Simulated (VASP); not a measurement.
# Al36CN35 (a cell with a defect) in VASP: single point with HSE06

Aim: the single point of Al36CN35 (a cell with a defect) with HSE06.

Everything below comes from runs of VASP 6.6.1. Logs are shortened: lines on timing, memory, paths and dates and some standing lists are left out, and cuts for length are marked.

### 1 The cell of the first run

The cell holds a defect, 72 atoms: a = 9.391 Å, b = 9.391 Å, c = 10.036 Å, α = 90.00°, β = 90.00°, γ = 120.00°.

### 2 Single point, HSE06

Input file POSCAR:

```
Al36CN35
1.0
    9.3907068000      0.0000000000      0.0000000000
   -4.6953534000      8.1325906500      0.0000000000
    0.0000000000      0.0000000000     10.0360139200
Al N C
36 35 1
Direct
    0.1124275750      0.2230688020      0.4990307330
    0.2235244570      0.1118182700      0.2503976870
    0.1108730210      0.2222922200      1.0005082520
    0.2217136620      0.1107332830      0.7501464740
    0.1109878510      0.5556972370      0.4999722070
    0.2235258570      0.4454190990      0.2503987600
    0.1108708490      0.5554684210      1.0005105800
    0.2217158100      0.4446934140      0.7501452490
    0.1109870120      0.8889954550      0.4999709630
    0.2220845650      0.7778974760      0.2502453330
    0.1108704510      0.8891122520      1.0005125120
    0.2220839890      0.7778979360      0.7500531130
    0.4444147190      0.2225728270      0.5003387290
    0.5545611010      0.1118209040      0.2503995080
    0.4445885980      0.2229075670      0.9976215720
    0.5552848260      0.1107349330      0.7501439980
    0.4444293490      0.5555534740      0.5003410320
    0.5554179910      0.4445641020      0.2517470990
    0.4445908950      0.5553919110      0.9976208850
    0.5554176840      0.4445643340      0.7431625870
    0.4442848720      0.8889944180      0.4999724700
    0.5545630280      0.7764562200      0.2503989230
    0.4445140900      0.8891116650      1.0005109270
    0.5552881040      0.7782657910      0.7501454540
    0.7769089560      0.2230739420      0.4990319070
    0.8887483260      0.1112338640      0.2510498610
    0.7776889820      0.2222940220      1.0005068730
    0.8887486580      0.1112331900      0.7492398370
    0.7774098750      0.5555685400      0.5003387420
    0.8881616380      0.4454213000      0.2503995540
    0.7770751380      0.5553944500      0.9976209270
    0.8892471340      0.4446968460      0.7501436790
    0.7769139650      0.8875553790      0.4990308620
    0.8881637920      0.7764576350      0.2503979660
    0.7776907630      0.8891098840      1.0005083080
    0.8892485460      0.7782682600      0.7501464630
    0.1109388900      0.2223355330      0.1911133580
    0.2199311820      0.1083420740      0.4406986870
    0.1110219080      0.2223759380      0.6904943260
    0.2209107140      0.1107697820      0.9405949490
    0.1110206990      0.5557914360      0.1906279750
    0.2199371550      0.4452734180      0.4406982240
    0.1111035580      0.5559538730      0.6910867820
    0.2209129650      0.4438336360      0.9405929750
    0.1110207610      0.8889611920      0.1906306460
    0.2220924950      0.7778898770      0.4409926250
    0.1111032620      0.8888783970      0.6910861840
    0.2220909020      0.7778919960      0.9408593120
    0.4435373720      0.2208297970      0.1867223820
    0.5547041920      0.1083500460      0.4406976670
    0.4423499640      0.2184550990      0.6934683790
    0.5561466840      0.1107700780      0.9405925380
    0.4435396160      0.5564425270      0.1867207320
    0.4423532420      0.5576283460      0.6934699610
    0.5554255070      0.4445572190      0.9369482610
    0.4441904920      0.8889615140      0.1906280510
    0.5547095200      0.7800458010      0.4406983230
    0.4440277040      0.8888782970      0.6910869090
    0.5561493490      0.7790699270      0.9405930920
    0.7776441460      0.2223381100      0.1911117450
    0.8887566810      0.1112266310      0.4413122740
    0.7776025260      0.2223789110      0.6904950730
    0.8887566180      0.1112265700      0.9406014490
    0.7791526470      0.5564447760      0.1867217840
    0.8916324060      0.4452789740      0.4406977850
    0.7815265260      0.5576315410      0.6934684620
    0.8892126760      0.4438362070      0.9405922400
    0.7776465230      0.8890430780      0.1911133960
    0.8916406120      0.7800519140      0.4406989200
    0.7776054920      0.8889595270      0.6904944420
    0.8892134260      0.7790727960      0.9405946720
    0.5554291140      0.4445534380      0.4428849630
```

Input file INCAR.step1:

```
PREC     = Accurate       # precision mode
ENCUT    = 520            # plane-wave cutoff, eV
EDIFF    = 1E-5           # SCF threshold, eV
ISMEAR   = -1             # smearing method
SIGMA    = 0.01           # smearing width, eV
LREAL    = Auto         
LASPH    = True           # aspherical terms in the spheres
NELM     = 60             # most SCF steps
ALGO     = Normal         # electronic algorithm
ISIF     = 2              # what is computed and relaxed
LWAVE    = True           # write WAVECAR
LCHARG   = False          # write CHGCAR
GGA      = PE             # functional
NELECT   = 288.0        
NBANDS   = 186            # bands
LUSENCCL = False
```

Input file INCAR.step2:

```
PREC     = Accurate       # precision mode
ENCUT    = 520            # plane-wave cutoff, eV
EDIFF    = 1E-6           # SCF threshold, eV
ISMEAR   = -1             # smearing method
SIGMA    = 0.01           # smearing width, eV
LREAL    = Auto         
LASPH    = True           # aspherical terms in the spheres
NELM     = 60             # most SCF steps
ALGO     = Normal         # electronic algorithm
ISIF     = 2              # what is computed and relaxed
LWAVE    = False          # write WAVECAR
LCHARG   = False          # write CHGCAR
GGA      = PE             # functional
LHFCALC  = True           # exact exchange
HFSCREEN = 0.2079         # screening, 1/A
PRECFOCK = Fast         
ISTART   = 1            
NELECT   = 288.0        
NBANDS   = 186            # bands
LUSENCCL = False
```

Input file KPOINTS:

```
regular mesh
0
Gamma
  1 1 1
```

Potentials or basis: VASP PAW PBE potentials, release 64 (Al, N, C).

Command:

```
$ cat potpaw_PBE.64/Al/POTCAR potpaw_PBE.64/N/POTCAR potpaw_PBE.64/C/POTCAR > POTCAR
$ cp INCAR.step1 INCAR
$ mpirun -np 1 vasp_gam > vasp.out
$ cp INCAR.step2 INCAR
$ mpirun -np 1 vasp_gam > vasp.out
```

OUTCAR:

```text
PREC = Accurate
   ENCUT = 520
   EDIFF = 1E-6
   ISMEAR = -1
   LREAL = Auto
   LASPH = True
   NELM = 60
   ISIF = 2
   GGA = PE
   LHFCALC = True
   HFSCREEN = 0.2079
   PRECFOCK = Fast
   ISTART = 1
   NELECT = 288.0

 ion  position               nearest neighbor table
   1  0.112  0.223  0.499-  42 1.90  38 1.90  61 1.91  39 1.92   2 3.08   6 3.08  26 3.08   4 3.10
                             8 3.10  28 3.10  13 3.12  17 3.12   5 3.13   9 3.13  33 3.15  25 3.15
   2  0.224  0.112  0.250-  49 1.90  45 1.91  37 1.91  38 1.91   1 3.08  13 3.09   9 3.09  11 3.09
                             3 3.10  14 3.11  15 3.11  18 3.12  10 3.13   6 3.13  26 3.14  34 3.15
   3  0.111  0.222  0.001-  44 1.90  40 1.90  63 1.90  37 1.91   2 3.10   6 3.10   4 3.10   8 3.10
                            26 3.10  28 3.10   7 3.13  11 3.13  35 3.13  27 3.13  15 3.13  19 3.13
   4  0.222  0.111  0.750-  51 1.88  47 1.90  39 1.90  40 1.91  15 3.07   9 3.09  11 3.09  13 3.09
                             3 3.10   1 3.10  36 3.12  12 3.13  28 3.13  16 3.13  20 3.14   8 3.14
   5  0.111  0.556  0.500-  65 1.88  42 1.88  46 1.90  43 1.92  10 3.09   8 3.09  32 3.09   6 3.09
                            30 3.09  12 3.09  21 3.13   9 3.13   1 3.13  25 3.13  17 3.13  29 3.13
   6  0.224  0.445  0.250-  53 1.90  41 1.91  37 1.91  42 1.91   1 3.08  17 3.09   5 3.09   7 3.09
                             3 3.10  22 3.11  19 3.11  18 3.12  10 3.13   2 3.13  26 3.14  30 3.15
   7  0.111  0.555  0.001-  67 1.90  44 1.90  48 1.91  41 1.91  10 3.09   8 3.09  32 3.09   6 3.09
                            30 3.09  12 3.10   3 3.13  27 3.13  23 3.13  11 3.13  19 3.13  31 3.13
   8  0.222  0.445  0.750-  54 1.88  43 1.90  39 1.90  44 1.91  19 3.07   5 3.09   7 3.09  17 3.09
                             3 3.10   1 3.10  32 3.12  12 3.13  28 3.13  24 3.13  20 3.14   4 3.14
   9  0.111  0.889  0.500-  69 1.88  38 1.88  46 1.90  47 1.92  10 3.09   4 3.09  36 3.09  34 3.09
[... 89 lines left out ...]
  71  0.889  0.779  0.941-  35 1.90  11 1.90  31 1.91  36 1.91
  72  0.555  0.445  0.443-  13 1.90  29 1.90  17 1.90  18 1.92

  LATTYP: Found a hexagonal cell.
 ALAT       =     9.3907068000
 C/A-ratio  =     1.0687176305

  Lattice vectors:

 A1 = (   9.3907068000,   0.0000000000,   0.0000000000)
 A2 = (  -4.6953534000,   8.1325906500,   0.0000000000)
 A3 = (   0.0000000000,   0.0000000000,  10.0360139200)

Analysis of symmetry for initial positions (statically):
=====================================================================
 Subroutine PRICEL returns:
 Original cell was already a primitive cell.

 Routine SETGRP: Setting up the symmetry group for a
 hexagonal supercell.

 Subroutine GETGRP returns: Found  2 space group operations
 (whereof  1 operations were pure point group operations)
 out of a pool of 24 trial point group operations.

The static configuration has the point symmetry C_1 .
 The point group associated with its full space group is C_1h.

Analysis of symmetry for dynamics (positions and initial velocities):
=====================================================================
 Subroutine PRICEL returns:
 Original cell was already a primitive cell.

 Routine SETGRP: Setting up the symmetry group for a
 hexagonal supercell.

 Subroutine GETGRP returns: Found  2 space group operations
 (whereof  1 operations were pure point group operations)
 out of a pool of 24 trial point group operations.

The dynamic configuration has the point symmetry C_1 .
 The point group associated with its full space group is C_1h.
[... 207 lines left out ...]
   ISTART =      1    job   : 0-new  1-cont  2-samecut
   ICHARG =      0    charge: 1-file 2-atom 10-const
   ISPIN  =      1    spin polarized calculation?
   LNONCOLLINEAR =      F non collinear calculations
   LSORBIT =      F    spin-orbit coupling
   LASPH  =      T    aspherical Exc in radial PAW
   ENCUT  =  520.0 eV  38.22 Ry    6.18 a.u.  17.46 17.46 18.66*2*pi/ulx,y,z
   NELM   =     60;   NELMIN=  2; NELMDL=  0     # of ELM steps
   EDIFF  = 0.1E-05   stopping-criterion for ELM
   LREAL  =      T    real-space projection
   EDIFFG = 0.1E-04   stopping-criterion for IOM
   NSW    =      0    number of steps for IOM
   IBRION =     -1    ionic relax: 0-MD 1-quasi-New 2-CG
   NFREE  =      0    steps in history (QN), initial steepest desc. (CG)
   ISIF   =      2    stress and relaxation
   ISYM   =      3    0-nonsym 1-usesym 2-fastsym
   POTIM  = 0.5000    time-step for ionic-motion
   TEBEG  =    0.0;   TEEND  =   0.0 temperature during run
   PSTRESS=    0.0 pullay stress
   NELECT =     288.0000    total number of electrons
   NUPDOWN=      -1.0000    fix difference up-down
   EMIN   =  10.00;   EMAX   =-10.00  energy-range for DOS
   EFERMI =   0.00;   METHOD = LEGACY
   ISMEAR =    -1;   SIGMA  =   0.01  broadening in eV -4-tet -1-fermi 0-gaus
   EFERMI_NEDOS =   21; number of points for ismear=-14 and -15
   IALGO  =     38    algorithm
   IMIX   =      1    mixing-type and parameters
     AMIX     =   0.40;   BMIX     =  1.00
     AMIX_MAG =   1.60;   BMIX_MAG =  1.00
  volume/ion in A,a.u.               =      10.65        71.84
  Fermi-wavevector in a.u.,A,eV,Ry     =   1.181343  2.232415 18.987914  1.395572
  Thomas-Fermi vector in A             =   2.317619
   LORBIT       =      0    0 simple, 1 ext, 2 COOP (PROOUT), +10 PAW based schemes
   GGA     = PE    functional components
   LHFCALC =     T    Hartree Fock is set to
   PRECFOCK=fast      Normal, Fast or Accurate (Low or Medium for compatibility)
   ENCUT4O =  -1.0   cutoff for four orbital integrals eV
   NKREDX  =     1    reduce k-point grid by
   NKREDY  =     1    reduce k-point grid by
   NKREDZ  =     1    reduce k-point grid by
   AEXX    =    0.2500 exact exchange contribution
   HFSCREEN=    0.2079 screening length (either q_TF or 0.3 A-1)
   HFSCREENC=   0.2079 screening length for correlation (either q_TF or 0.3 A-1)
   ENCUTFOCK=  -1.0 apply spherical cutoff to Coloumb kernel
   IVDW    =     0    specifies the selected vdW correction
   LEPSILON=     F    determine dielectric tensor
   LRPA    =     F    only Hartree local field effects (RPA)
 non-spin polarized calculation
  energy-cutoff  :      520.00
  volume of cell :      766.46
 maximum number of plane-waves:     10342
 NGX is ok and might be reduce to    70
  NGX = 36; NGY = 36; NGZ = 40

 number of electron     287.9999977 magnetization

 Free energy of the ion-electron system (eV)
  ---------------------------------------------------
  ext. energy  EPLUGINS =         0.00000000
  ---------------------------------------------------
  free energy    TOTEN  =      -613.92049757 eV

  energy without entropy =     -613.92049757  energy(sigma->0) =     -613.92049757

 E-fermi :   6.2493     XC(G=0):  -8.9378

 val. band max:        5.9735458949   @ k =   0.0000   0.0000   0.0000
 cond. band min:      10.5573346702   @ k =   0.0000   0.0000   0.0000
 fundamental gap:      4.5837887753
 Fermi energy:         6.2492833209

 k-point     1 :       0.0000    0.0000    0.0000
  band No.  band energies     occupation
      1     -11.5016      2.00000
      2     -10.5933      2.00000
      3     -10.5487      2.00000
      4     -10.2784      2.00000
      5     -10.2511      2.00000
      6     -10.2511      2.00000
[... 148 lines left out ...]
    155      12.2799      0.00000
    156      12.3213      0.00000
 [bands above 156 left out]

------------------------ aborting loop because EDIFF is reached ----------------------------------------

  FORCE on cell =-STRESS in cart. coord.  units (eV):
  Direction    XX          YY          ZZ          XY          YZ          ZX
  --------------------------------------------------------------------------------------
  -------------------------------------------------------------------------------------
  Total       -8.2065457     -8.2507938    -16.6270329     -0.0383199      0.0053791     -0.0093170
  in kB      -17.1546763    -17.2471709    -34.7565683     -0.0801027      0.0112443     -0.0194759
  external PRESSURE =     -23.0528052 kB  Pullay stress =       0.0000000 kB

 VOLUME and BASIS-vectors are now :
 -----------------------------------------------------------------------------
  energy-cutoff  :      520.00
  volume of cell :      766.46
      direct lattice vectors                 reciprocal lattice vectors
     9.390706800  0.000000000  0.000000000     0.106488257  0.061481024 -0.000000000
    -4.695353400  8.132590650  0.000000000     0.000000000  0.122962048  0.000000000
     0.000000000  0.000000000 10.036013920     0.000000000 -0.000000000  0.099641153

 POSITION                                       TOTAL-FORCE (eV/Angst)
 -----------------------------------------------------------------------------------
      0.00839      1.81413      5.00828        -0.004935     -0.002834     -0.060693
      1.57403      0.90937      2.51299         0.003481     -0.000214     -0.070577
     -0.00256      1.80781      0.00510         0.001667      0.001614     -0.065946
      1.56212      0.90055      7.52848         0.019356      0.002901     -0.065438
     -1.56694      4.51926      5.01773         0.001183     -0.026888     -0.080496
      0.00767      3.62241      2.51301         0.000213      0.004427     -0.070954
[... 64 lines left out ...]
      4.69232      6.33588      9.43982         0.001194      0.003906      0.062818
      3.12854      3.61537      4.44480        -0.010780      0.006224      0.110126
 -----------------------------------------------------------------------------------
    total drift:                               -0.013034      0.007582      0.081607

  FREE ENERGIE OF THE ION-ELECTRON SYSTEM (eV)
  ---------------------------------------------------
  free  energy   TOTEN  =      -613.9204975717 eV

  energy  without entropy=     -613.9204975717  energy(sigma->0) =     -613.92049757
```

Run time: 3.1 min. Hardware: 1 × NVIDIA H100 80GB with 1 thread of AMD EPYC 7R13 (Zen 3), shared host; peak memory 1.6 GiB.

What came out:

```
Free energy   : -613.9205 eV
Largest force : 0.111 eV/Å
```

Forces on the atoms (eV/Å):
```
Al  -0.005 -0.003 -0.061
Al   0.003  0.000 -0.071
Al   0.002  0.002 -0.066
Al   0.019  0.003 -0.065
Al   0.001 -0.027 -0.080
Al   0.000  0.004 -0.071
Al   0.002 -0.009 -0.063
Al   0.011  0.018 -0.067
Al  -0.020  0.012 -0.079
Al   0.001  0.000 -0.065
Al  -0.007  0.004 -0.061
Al   0.001 -0.001 -0.068
Al   0.002  0.012 -0.066
Al  -0.002 -0.003 -0.070
Al   0.001 -0.003 -0.050
Al  -0.021  0.004 -0.067
Al   0.011 -0.007 -0.067
Al   0.000  0.000 -0.077
Al  -0.001  0.000 -0.047
Al  -0.005  0.003 -0.051
Al   0.024  0.012 -0.080
Al  -0.004 -0.002 -0.071
Al   0.008  0.003 -0.063
Al  -0.011 -0.018 -0.067
Al   0.006 -0.003 -0.060
Al  -0.003  0.002 -0.062
Al  -0.001  0.001 -0.066
Al  -0.002  0.001 -0.068
Al  -0.009 -0.008 -0.066
Al   0.001  0.003 -0.070
Al   0.003  0.001 -0.050
Al  -0.014  0.016 -0.067
Al   0.000  0.006 -0.061
Al   0.002 -0.003 -0.071
Al  -0.001 -0.002 -0.066
Al   0.007 -0.018 -0.065
N   -0.003 -0.004  0.066
N   -0.008 -0.038  0.066
N   -0.003 -0.004  0.065
N   -0.003 -0.003  0.063
N    0.002  0.006  0.057
N   -0.040  0.015  0.066
N    0.002 -0.002  0.074
N   -0.005  0.001  0.063
N    0.008 -0.005  0.057
N   -0.001  0.001  0.059
N    0.000  0.000  0.074
N   -0.001  0.001  0.067
N    0.002 -0.034  0.044
N    0.006 -0.040  0.067
N    0.002 -0.013  0.082
N    0.000 -0.004  0.063
N   -0.028  0.016  0.044
N   -0.009  0.005  0.081
N   -0.001  0.000  0.068
N   -0.005 -0.005  0.057
N   -0.033  0.027  0.066
N    0.003  0.000  0.074
N   -0.003  0.004  0.063
N    0.007 -0.004  0.067
N   -0.001  0.000  0.049
N    0.007 -0.004  0.065
N   -0.001  0.001  0.069
N    0.031  0.016  0.044
N    0.038  0.015  0.067
N    0.013  0.005  0.082
N    0.003  0.001  0.063
N    0.002  0.005  0.066
N    0.029  0.026  0.066
N    0.002  0.005  0.065
N    0.001  0.004  0.063
C   -0.011  0.006  0.110
```

Levels at points of the mesh, in eV from the Fermi level:
```csv
k point,band 142,band 143,band 144,band 145,band 146,band 147
"(0.00, 0.00, 0.00)",-0.37,-0.28,-0.28,4.31,5.12,5.12
```

Caveat: the k points lie up to 0.77 Å⁻¹ apart; the cell carries a net charge on a neutralising background, which shifts energy and pressure; the cell is charged against a uniform background, so pressure and absolute levels hang on convention; the PAW data sets were made with another functional, which shifts forces and pressure a little.
